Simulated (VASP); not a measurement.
Set up this calculation in VASP 6.6.1, as the native input.

```
Task                   : md scan
Functional             : PBEsol
Potentials or basis    : VASP PAW PBE potentials, release 64 (Bi, Te)
Cutoff                 : 200 eV
k mesh                 : 10 × 10 × 10
Occupations            : methfessel-paxton, width 0.15 eV
Spin                   : no spin polarisation
Mode name              : optical mode at Gamma along x
Step ang               : 0.01
Start ang              : -0.04
Mode mass amu          : 79.2259
Ladder                 : scan
Ladder role            : point
Ladder axis            : EDIFF
Ladder value           : 1e-05
Further INCAR settings : ALGO = Normal; EDIFF = 1e-05; ISYM = 0; IBRION = 0; POTIM = 1; NSW = 9
```

The structure of BiTe lies in POSCAR:

```
BiTe
1.0
    0.0000000000      3.2350000000      3.2350000000
    3.2350000000      0.0000000000      3.2350000000
    3.2350000000      3.2350000000      0.0000000000
Bi Te
1 1
Direct
    0.0023437839     -0.0023437839     -0.0023437839
    0.4961614037      0.5038385963      0.5038385963

    0.0037910704   0.0000000000   0.0000000000
   -0.0062089296   0.0000000000   0.0000000000
```

These files were run (other wordings do the same):

INCAR

```
GGA = PS ; PREC = Accurate
ENCUT = 200 ; EDIFF = 1E-5
ALGO = Normal ; LREAL = F
LASPH = T ; ISMEAR = 1
SIGMA = 0.15 ; ISYM = 0
LWAVE = F ; LCHARG = F
IBRION = 0 ; SMASS = -2
POTIM = 1 ; NSW = 9
NELMIN = 4 ; KPAR = 2
```

KPOINTS

```
Automatic mesh
0
Gamma
  10 10 10
  0 0 0
```

Potentials or basis: VASP PAW PBE potentials, release 64 (Bi, Te).

The run is started by

```sh
$ cat potpaw_PBE.64/Bi/POTCAR potpaw_PBE.64/Te/POTCAR > POTCAR
$ mpirun -np 2 vasp_std > vasp.out
```

Wall time 46 s on 2 MPI ranks on Intel(R) Xeon(R) Platinum 8488C (Sapphire Rapids), on a shared host, peak memory 0.28 GiB a rank.
